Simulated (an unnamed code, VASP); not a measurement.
# AlAs in two plane-wave programs

One calculation is typed for both programs; each brings its own data sets and cutoff. How far apart do they land? The cell is taken from a series of runs on this material, whose earlier steps may have relaxed or scaled it; both programs get it as it stands.

Calculated with the unnamed code; plane waves, with VASP 6.6.1 beside it; single point at PBE with D3(BJ) and single point at RPBE.

## 1. The starting structure

It takes space group F-43m (No. 216, cubic). Conventional cell: a = 5.641 Å, b = 5.641 Å, c = 5.641 Å, α = 90.00°, β = 90.00°, γ = 90.00°. Nearest to As lie 4 Al at 2.44 Å. Nearest to Al lie 4 As at 2.44 Å. Farther neighbours are not listed.

Coordinates:

```xyz
2
Lattice="0.0000 2.8205 2.8205 2.8205 0.0000 2.8205 2.8205 2.8205 0.0000" Properties=species:S:1:pos:R:3 pbc="T T T"
As    4.2308    4.2308    4.2308
Al    0.0000    0.0000    0.0000
```

## 2. VASP: single point, PBE with D3(BJ)

With cell and atoms fixed, the geometry can't cause a difference; cores, projectors, grids and the points listed under the comparison can.

Lines of VASP's logs that name or quote its potential files are left out.

INCAR reads:

```
SYSTEM = AlAs
PREC = Accurate
ENCUT = 520
EDIFF = 1E-06
NELM = 100
ISMEAR = 0
SIGMA = 0.03
LREAL = .FALSE.
ALGO = Normal
GGA = PE
IVDW = 12
NBANDS = 10
LORBIT = 11
LWAVE = .FALSE.
LCHARG = .FALSE.
KPAR = 2
ISIF = 2
```

POSCAR reads:

```
AlAs
1.0
    0.0000000000      2.8205202100      2.8205202100
    2.8205202100      0.0000000000      2.8205202100
    2.8205202100      2.8205202100      0.0000000000
As Al
1 1
Direct
    0.7500000000      0.7500000000      0.7500000000
    0.0000000000      0.0000000000      0.0000000000
```

KPOINTS reads:

```
Automatic mesh
0
Gamma
6 6 6
0 0 0
```

The projector-augmented-wave data sets are As_GW and Al_GW (PBE family, release 64).

Command:

```bash
$ mpirun -np 2 vasp_std
```

Numbers of over 12 decimals in the logs are rounded to 6 here.

The program printed:

```text
[banner, memory and clock lines left out]
running    2 mpi-ranks, on    1 nodes
 distrk:  each k-point on    1 cores,    2 groups
 distr:  one band on    1 cores,    1 groups

 POSCAR found type information on POSCAR AsAl
 POSCAR found :  2 types and       2 ions
 LDA part: xc-table for (Slater+PW92), standard interpolation
 POSCAR, INCAR and KPOINTS ok, starting setup
 FFT: planning ... GRIDC
 FFT: planning ... GRID_SOFT
 FFT: planning ... GRID
 WAVECAR not read
 entering main loop
       N       E                     dE             d eps       ncg     rms          rms(c)
DAV:   1     0.148581892169E+02    0.14858E+02   -0.37827E+03   320   0.668E+02
DAV:   2    -0.864620313770E+01   -0.23504E+02   -0.22999E+02   432   0.870E+01
DAV:   3    -0.957844697030E+01   -0.93224E+00   -0.93103E+00   406   0.196E+01
DAV:   4    -0.959251129664E+01   -0.14064E-01   -0.14062E-01   418   0.236E+00
DAV:   5    -0.959269591543E+01   -0.18462E-03   -0.18461E-03   396   0.276E-01    0.276E+00
DAV:   6    -0.939779833269E+01    0.19490E+00   -0.34479E-01   350   0.234E+00    0.151E+00
DAV:   7    -0.936250326155E+01    0.35295E-01   -0.17851E-01   378   0.183E+00    0.462E-01
DAV:   8    -0.936326101640E+01   -0.75775E-03   -0.13179E-02   346   0.605E-01    0.578E-02
DAV:   9    -0.936345367723E+01   -0.19266E-03   -0.54456E-04   404   0.142E-01    0.259E-02
DAV:  10    -0.936352115806E+01   -0.67481E-04   -0.11231E-04   378   0.603E-02    0.480E-03
DAV:  11    -0.936352376457E+01   -0.26065E-05   -0.15197E-05   376   0.191E-02    0.429E-03
DAV:  12    -0.936352302926E+01    0.73532E-06   -0.36822E-06   350   0.828E-03
   1 F= -.10005133E+02 E0= -.10005133E+02  d E =-.995815E-18
```

From OUTCAR (step 2):

```text
ion  position               nearest neighbor table
   1  0.750  0.750  0.750-   2 2.44   2 2.44   2 2.44   2 2.44
   2  0.000  0.000  0.000-   1 2.44   1 2.44   1 2.44   1 2.44

  LATTYP: Found a face centered cubic cell.
 ALAT       =     5.6410404200

 Subroutine GETGRP returns: Found 24 space group operations
 (whereof 24 operations were pure point group operations)

The static configuration has the point symmetry T_d .

 Found     16 irreducible k-points:

   k-points           NKPTS =     16   k-points in BZ     NKDIM =     16   number of bands    NBANDS=     10

   dimension x,y,z NGX =    30 NGY =   30 NGZ =   30
   dimension x,y,z NGXF=    60 NGYF=   60 NGZF=   60

   ENCUT  =  520.0 eV  38.22 Ry    6.18 a.u.   7.42  7.42  7.42*2*pi/ulx,y,z

   NELECT =       8.0000    total number of electrons

 k-points in reciprocal lattice and weights: Automatic mesh
   0.00000000  0.00000000  0.00000000       0.005
   0.16666667  0.00000000  0.00000000       0.037
   0.33333333  0.00000000  0.00000000       0.037
   0.50000000  0.00000000  0.00000000       0.019
   0.16666667  0.16666667  0.00000000       0.028
   0.33333333  0.16666667  0.00000000       0.111
   0.50000000  0.16666667  0.00000000       0.111
  -0.33333333  0.16666667  0.00000000       0.111
  -0.16666667  0.16666667  0.00000000       0.056
[...]
-0.33333333  0.33333333  0.16666667       0.111
  -0.33333333  0.50000000  0.16666667       0.056

 average (electrostatic) potential at core
       1 -49.9455       2 -53.8654

 E-fermi :   3.6873

 k-point     1 :       0.0000    0.0000    0.0000
  band No.  band energies     occupation
      1      -8.4125      2.00000
      2       3.5147      2.00000
      3       3.5147      2.00000
      4       3.5147      2.00000
      5       5.6445      0.00000
      6       7.8158      0.00000
      7       7.8158      0.00000
      8       7.8158      0.00000
      9      12.4373      0.00000
    ...

 k-point     2 :       0.1667    0.0000    0.0000
  band No.  band energies     occupation
      1      -8.1403      2.00000
      2       1.4104      2.00000
      3       3.2484      2.00000
      4       3.2484      2.00000
      5       6.3875      0.00000
      6       8.2561      0.00000
      7       8.2561      0.00000
      8       8.7533      0.00000
      9      11.7558      0.00000
    ...

 k-point     3 :       0.3333    0.0000    0.0000
  band No.  band energies     occupation
      1      -7.4497      2.00000
      2      -1.0121      2.00000
      3       2.8439      2.00000
      4       2.8439      2.00000
      5       5.9177      0.00000
      6       8.3865      0.00000
      7       8.3865      0.00000
      8      11.0620      0.00000
      9      12.5811      0.00000
    ...

 Edisp (eV)   -0.64161

  Total       0.30478     0.30478     0.30478     0.00000     0.00000     0.00000
  in kB      10.88121    10.88121    10.88121     0.00000     0.00000     0.00000
  external pressure =       10.88 kB  Pullay stress =        0.00 kB

  energy-cutoff  :      520.00
  volume of cell :       44.88
      direct lattice vectors                 reciprocal lattice vectors
     0.000000000  2.820520210  2.820520210    -0.177272263  0.177272263  0.177272263
     2.820520210  0.000000000  2.820520210     0.177272263 -0.177272263  0.177272263
     2.820520210  2.820520210  0.000000000     0.177272263  0.177272263 -0.177272263

 POSITION                                       TOTAL-FORCE (eV/Angst)
 -----------------------------------------------------------------------------------
      4.23078      4.23078      4.23078         0.000000      0.000000     -0.000000
      0.00000      0.00000      0.00000        -0.000000     -0.000000      0.000000
 -----------------------------------------------------------------------------------
    total drift:                                0.000000      0.000000      0.000000

  FREE ENERGIE OF THE ION-ELECTRON SYSTEM (eV)
  ---------------------------------------------------
  free  energy   TOTEN  =       -10.0051334417 eV

  energy  without entropy=      -10.0051334417  energy(sigma->0) =      -10.00513344

 total charge
# of ion       s       p       d       tot
------------------------------------------
    1        1.171   1.666   0.025   2.862
    2        0.479   0.467   0.072   1.018
--------------------------------------------------
tot          1.650   2.133   0.097   3.880

[... 3 further parts left out ...]
```

The run ends at a pressure of 1.09 GPa.

## 3. The unnamed code: single point, PBE with D3(BJ)

The unnamed code runs on its default PAW (the set named soft_2) files.

The same cell, functional, mesh and smearing now go to the unnamed code, which takes its cutoff from its data sets.

input.yaml reads:

```yaml
crystal:
  lattice:
    - [0.0, 2.82052021, 2.82052021]
    - [2.82052021, 0.0, 2.82052021]
    - [2.82052021, 2.82052021, 0.0]
  atoms:
    - { symbol: As, position: [0.75, 0.75, 0.75] }
    - { symbol: Al, position: [0.0, 0.0, 0.0] }
hamiltonian:
  xc: pbe
  pseudopotentials: { kind: paw }
  dispersion: d3bj
kpoints:
  mp_grid: { grid: [6, 6, 6] }
scf:
  occupations: { method: gaussian, width: 0.03 }
  n_extra_bands: 4
output:
  forces: true
  stress: true
  eigenvalues: true
```

Command:

```bash
$ dft run input.yaml --threads 2 --pin off --max-ram 4608MiB --backend cpu --events-out ev --progress --plain --runs-dir out
```

The program printed:

```text
scf.n_extra_bands = 4 over 9 filled bands (N_el = 18.0): the run solves 13 bands
Engine: dft, aarch64-unknown-linux-gnu
Pseudopotentials: kind: paw
Pseudopotential: As, paw, valence charge 15, recommended cutoff 420 eV (normal), As.paw
Pseudopotential: Al, paw, valence charge 3, recommended cutoff 420 eV (normal), Al.paw
Functional definition: PBE
  parameter kappa = 0.804
  parameter beta = 0.066725
  exchange = pbe_x(kappa = kappa, mu = beta*pi^2/3)
  correlation = pbe_c(beta = beta)
Crystal: 2 atoms, lattice volume = 44.876 Å³
Basis set: ecut = 420 eV, 893 PW (Γ), exchange–correlation on 54×54×54 points (8 copies of the dense FFT grid, shifted against one another)
Bands: 13, of which v1, the nominal top of the filled ones, is band 9 counted from 1 (8 counted from 0)
Symmetry: 24 space group operations
Space group: F-43m (ITA 216), of the structure as read, at distance tolerance 3.6e-5 Å
k-points: 16 of 216 (time reversal used)
Non-local potential: As, projectors of the file, l = 0: 2, l = 1: 2, l = 2: 3, l = 3: 1
Non-local potential: Al, projectors of the file, l = 0: 2, l = 1: 2, l = 2: 1
PAW form: soft (Blöchl's): semilocal exchange-correlation on the pseudo side does not see the compensation charge
PAW one-centre angular grid: As, 590 points (default); XC on 64 Gauss nodes
PAW one-centre angular grid: Al, 110 points (default); XC on 64 Gauss nodes
Initial density: superposition of atomic densities (neutral atoms: chi_scale 0, normalization atom), corrected by the library's trained network
Initial wavefunctions: pseudopotential atomic-orbital guess
Functional: x = pbe(κ = 0.804, μ = 0.219515), c = pbe(β = 0.066725)
SCF iter   1: F=—  HF=-5395.224537 eV  |F-HF|=—  |Δ(HF+E_count)|=         —  Δρ=1.38e-3  dr2=1.52e-3  ethr=1.77e-3  ⟨swp⟩=5.8  Hψ=1277  notcnv=0
preconditioner: auto → none  [insulator: Δε(μ)=1.403 eV  Ē_g=9.961 eV  σ=0.030 eV  W_gap=1.00  n_scr=14 (ndim 8)  ℏωp=15.7 eV  f_vac=0.005  D(μ)=0.00/eV (n_scr^D=0)  ε∞_Penn≈3.5]
SCF iter   2: F=—  HF=-5395.224011 eV  |F-HF|=—  |Δ(HF+E_count)|=   5.26e-4  Δρ=4.19e-4  dr2=7.10e-5  ethr=8.43e-6  ⟨swp⟩=2.1  Hψ=436  notcnv=0
SCF iter   3: F=—  HF=-5395.224010 eV  |F-HF|=—  |Δ(HF+E_count)|=   4.84e-7  Δρ=1.68e-4  dr2=7.51e-6  ethr=3.95e-7  ⟨swp⟩=2.1  Hψ=263  notcnv=0
SCF iter   4: F=—  HF=-5395.224020 eV  |F-HF|=—  |Δ(HF+E_count)|=   9.54e-6  Δρ=2.58e-5  dr2=3.61e-7  ethr=4.17e-8  ⟨swp⟩=2.0  Hψ=352  notcnv=0
iter 5 did not close the SCF: its close was put off for the readings that it lacked (scf_convergence_deferred on its scf_iter line)
SCF iter   5: F=-5395.224019 eV  HF=-5395.224019 eV  |F-HF|=2.41e-8  |Δ(HF+E_count)|=   4.15e-7  Δρ=1.03e-5  dr2=2.44e-8  ethr=2.00e-9  ⟨swp⟩=2.0  Hψ=352  notcnv=0
SCF iter   6: F=-5395.224019 eV  HF=-5395.224019 eV  |F-HF|=7.79e-10  |Δ(HF+E_count)|=   3.07e-8  Δρ=9.64e-7  dr2=4.33e-10  ethr=1.36e-10  ⟨swp⟩=2.0  Hψ=671  notcnv=0
SCF 1 converged in 6 iterations: F = -5395.224019 eV  dr2 = 4.33e-10
  greatest PAW one-centre occupation: 0.999 electrons in one spin orbital (limit 2), on the As atom at site 0 (counted from 0), in its partial waves of l = 2
SCF converged after 6 iterations
Free energy (F): -5395.224019 eV
Harris-Foulkes:  -5395.224019 eV  (|F-HF|=7.79e-10)
Internal energy: -5395.224019 eV  (E = F + TS)
E sigma→0 (E₀):  -5395.224019 eV
Fermi energy:    7.199385 eV
--- Per-component energies (eV) ---
  E_band       = -264.278505
  E_kinetic    = 127.177393
  E_local      = -2105.647538  (includes V_loc(G=0)·N_el)
  E_nonlocal   = -659.912438
  E_hartree    = 1127.594745
  E_xc         = -119.264003
  E_vxc        = -108.658650  (∫ρ·V_xc dr)
  E_paw        = -2303.093063  (= ΣΔE_a)
  E_vpaw       = 227.574178  (= ΣTr[D̂ρ^β])
  E_aug_tail   = 0.000005  (compensation charges beyond the density's cutoff)
  E_ewald      = -1461.437350
  E_disp       = -0.641769  (pairwise vdW)
  E_smearing   = -0.000000  (= −TS)
  E_closure    = 0.000000  (closes the sum)
  Σ components = -5395.224019   (vs F -5395.224019, Δ=0.00e0)
--- Forces (eV/Å), atoms counted from 1 ---
  atom   1  As     0.00000000     0.00000000     0.00000000
  atom   2  Al    -0.00000000     0.00000000    -0.00000000
  max |Σ_I F_I| component: 2.12e-16 eV/Å
--- Stress (GPa, compression-positive) ---
        0.961327      -0.000000      -0.000000
        0.000000       0.961327       0.000000
       -0.000000       0.000000       0.961327
  P = ⅓ Tr σ = 0.9613 GPa (9.613 kbar)
--- Band table (eV; the first three rows and the last of 16) ---
  k-point 0: bands = [... 5 lower, -5.4350, 6.4877, 6.4877, 6.4877, 8.6242, 10.8059, 10.8059, 10.8059]
  k-point 1: bands = [... 5 lower, -5.1635, 4.3888, 6.2233, 6.2233, 9.3717, 11.2448, 11.2448, 11.7362]
  k-point 2: bands = [... 5 lower, -4.4750, 1.9720, 5.8209, 5.8209, 8.9027, 11.3725, 11.3725, 14.0411]
  k-point 15: bands = [... 5 lower, -3.4108, 1.2734, 3.5240, 3.7742, 9.6621, 10.6293, 13.6613, 14.3761]
```

Run time: 1.2 s. Hardware: 2 threads of Arm Neoverse N1, shared host; peak memory 0.26 GiB.

The run ends at a pressure of 0.96 GPa.

## 4. Side by side

Known differences besides the PAW data sets themselves: the data sets hold 18 valence electrons in the unnamed code (default PAW (the set named soft_2) files) and 8 in VASP; the cutoff is 420 eV in the unnamed code and 520 eV in VASP; VASP leaves aspherical gradient terms in its spheres out (LASPH is not set), the unnamed code keeps them. Total energies have different zeros and are not compared.

Both answers:

```csv
quantity,unnamed code,VASP,difference
pressure (GPa),0.96,1.09,-0.13
gap on the k mesh (eV),1.423,1.413,+0.010
```

The unnamed code's pressure holds a Pulay correction of 0.03 GPa; VASP's holds none.

## 5. The unnamed code: single point, RPBE

A single point gives forces, pressure and levels at one fixed geometry, so differences don't come from the geometry; what else differs is listed under the comparison. The cell compared in this pair holds 47.39 Å³, against 44.88 Å³ for the pair before.

The cell is taken from a series of runs on this material, whose earlier steps may have relaxed or scaled it; both programs get it as it stands.

input.yaml, the sections that differ from step 3:

```yaml
crystal:
  lattice:
    - [0.0, 2.87219515, 2.87219515]
    - [2.87219515, 0.0, 2.87219515]
    - [2.87219515, 2.87219515, 0.0]
  atoms:
    - { symbol: As, position: [0.75, 0.75, 0.75] }
    - { symbol: Al, position: [0.0, 0.0, 0.0] }
hamiltonian:
  xc: rpbe
  pseudopotentials: { kind: paw }
output:
  forces: true
  stress: true
  eigenvalues: true
  write_density: true
  write_potential: true
  elf: true
  volumetric_format: npy
# kpoints, scf: as in step 3
```

The program printed:

```text
[...]
Crystal: 2 atoms, lattice volume = 47.388 Å³
Basis set: ecut = 420 eV, 941 PW (Γ), exchange–correlation on 60×60×60 points (8 copies of the dense FFT grid, shifted against one another)
Bands: 13, of which v1, the nominal top of the filled ones, is band 9 counted from 1 (8 counted from 0)
[... 1 set-up line as in the run before ...]
[...]
k-points: 16 of 216 (time reversal used)
[...]
P = ⅓ Tr σ = 0.9453 GPa (9.453 kbar)
--- Band table (eV; the first three rows and the last of 16) ---
  k-point 0: bands = [... 5 lower, -5.5958, 5.9934, 5.9934, 5.9934, 7.8366, 10.2437, 10.2437, 10.2437]
  k-point 1: bands = [... 5 lower, -5.3434, 3.9539, 5.7430, 5.7430, 8.6839, 10.6642, 10.6642, 11.0718]
  k-point 2: bands = [... 5 lower, -4.7107, 1.6689, 5.3584, 5.3584, 8.2918, 10.8346, 10.8346, 13.3872]
  k-point 15: bands = [... 5 lower, -3.7498, 0.9651, 3.2292, 3.4638, 9.2383, 10.0963, 12.9962, 13.6904]
[key lines of the parts left out:]
SCF converged after 6 iterations
Free energy (F): -5403.418595 eV
Fermi energy:    6.791817 eV
```

Elapsed: 1.7 s, on 2 threads of Arm Neoverse N1, shared host; peak memory 0.27 GiB.

The run ends at a pressure of 0.95 GPa.

## 6. VASP: single point, RPBE

The same cell, functional, mesh and smearing now go to VASP, with its own data sets and cutoff.

Changes to INCAR since step 2:

```diff
@@ -9,4 +9,3 @@
 ALGO = Normal
-GGA = PE
-IVDW = 12
+GGA = RP
 NBANDS = 10
```

POSCAR reads:

```
AlAs
1.0
    0.0000000000      2.8721951500      2.8721951500
    2.8721951500      0.0000000000      2.8721951500
    2.8721951500      2.8721951500      0.0000000000
As Al
1 1
Direct
    0.7500000000      0.7500000000      0.7500000000
    0.0000000000      0.0000000000      0.0000000000
```

KPOINTS is that of step 2.

Command:

```bash
$ mpirun -np 2 vasp_std
```

The program printed:

```text
[banner, memory and clock lines left out]
running    2 mpi-ranks, on    1 nodes
[...]
|                                                                             |
|               ----> ADVICE to this user running VASP <----                  |
|                                                                             |
|     You enforced a specific xc type in the INCAR file but a different       |
|     [... a line on the potential file left out ...]
|     I HOPE YOU KNOW WHAT YOU ARE DOING!                                     |
|                                                                             |

 LDA part: xc-table for (Slater+PW92), standard interpolation
 POSCAR, INCAR and KPOINTS ok, starting setup
[...]
entering main loop
       N       E                     dE             d eps       ncg     rms          rms(c)
DAV:   1     0.125906537141E+02    0.12591E+02   -0.36540E+03   320   0.650E+02
DAV:   2    -0.813360994347E+01   -0.20724E+02   -0.20245E+02   446   0.867E+01
DAV:   3    -0.897054095335E+01   -0.83693E+00   -0.83577E+00   432   0.181E+01
DAV:   4    -0.898225746477E+01   -0.11717E-01   -0.11715E-01   410   0.217E+00
[...]
DAV:  10    -0.881126015287E+01   -0.22955E-03   -0.53211E-04   352   0.130E-01    0.803E-03
DAV:  11    -0.881126315111E+01   -0.29982E-05   -0.30210E-05   414   0.262E-02    0.526E-03
DAV:  12    -0.881126271348E+01    0.43763E-06   -0.66215E-06   346   0.116E-02
   1 F= -.88112627E+01 E0= -.88112627E+01  d E =-.313586E-21
```

Hardware: 2 MPI ranks of Intel Xeon 6975P-C (Granite Rapids), shared host.

OUTCAR, selected parts (step 6):

```text
  Total        0.2930961      0.2930961      0.2930961     -0.0000000     -0.0000000      0.0000000
  in kB        9.9094321      9.9094321      9.9094321     -0.0000000     -0.0000000      0.0000000
  external PRESSURE =       9.9094321 kB  Pullay stress =       0.0000000 kB

 POSITION                                       TOTAL-FORCE (eV/Angst)
 -----------------------------------------------------------------------------------
      4.30829      4.30829      4.30829         0.000000      0.000000     -0.000000
      0.00000      0.00000      0.00000        -0.000000     -0.000000      0.000000
 -----------------------------------------------------------------------------------
    total drift:                                0.000000      0.000000      0.000000

  FREE ENERGIE OF THE ION-ELECTRON SYSTEM (eV)
  ---------------------------------------------------
  free  energy   TOTEN  =        -8.8112627135 eV

  energy  without entropy=       -8.8112627135  energy(sigma->0) =       -8.81126271

[... 1 part as in an earlier step ...]

[... 2 further parts left out ...]
[key lines of the parts left out:]
E-fermi :   3.3662
```

The run ends at a pressure of 0.99 GPa.

## 7. Differences

What differs besides the data sets and the points named for the pairs above, as far as they apply: the unnamed code makes its cores anew for this functional, VASP keeps those of its PBE data sets. Total energies have different zeros and are not compared.

The two programs side by side:

```csv
quantity,unnamed code,VASP,difference
pressure (GPa),0.95,0.99,-0.05
gap on the k mesh (eV),1.597,1.589,+0.008
```

The unnamed code's pressure holds a Pulay correction of 0.03 GPa; VASP's holds none.

## 8. Results

| Quantity | Value |
| --- | --- |
| difference in gap on the k mesh (single point, PBE with D3(BJ)) | 0.010 eV |
| difference in gap on the k mesh (single point, RPBE) | 0.0081 eV |

In words: The difference in gap on the k mesh is 0.010 eV (single point, PBE with D3(BJ)), within the 0.08 eV picked in this series as the mark of a large difference. Differences of this kind measure data sets and numerical settings, not the functional's error against experiment.

[Lines on the potential files, build, host, timing and source positions are cut from VASP's logs without a mark.]

[Logs are printed without paths, hosts, clocks, repeated set-up lines and the standing remarks that a program may print on its own settings, such as how far it seeks lower states.]

[Hosts, paths, dates, database ids (printed as entryN), source tags and the programs' standing remarks are cut or masked in the printed files.]
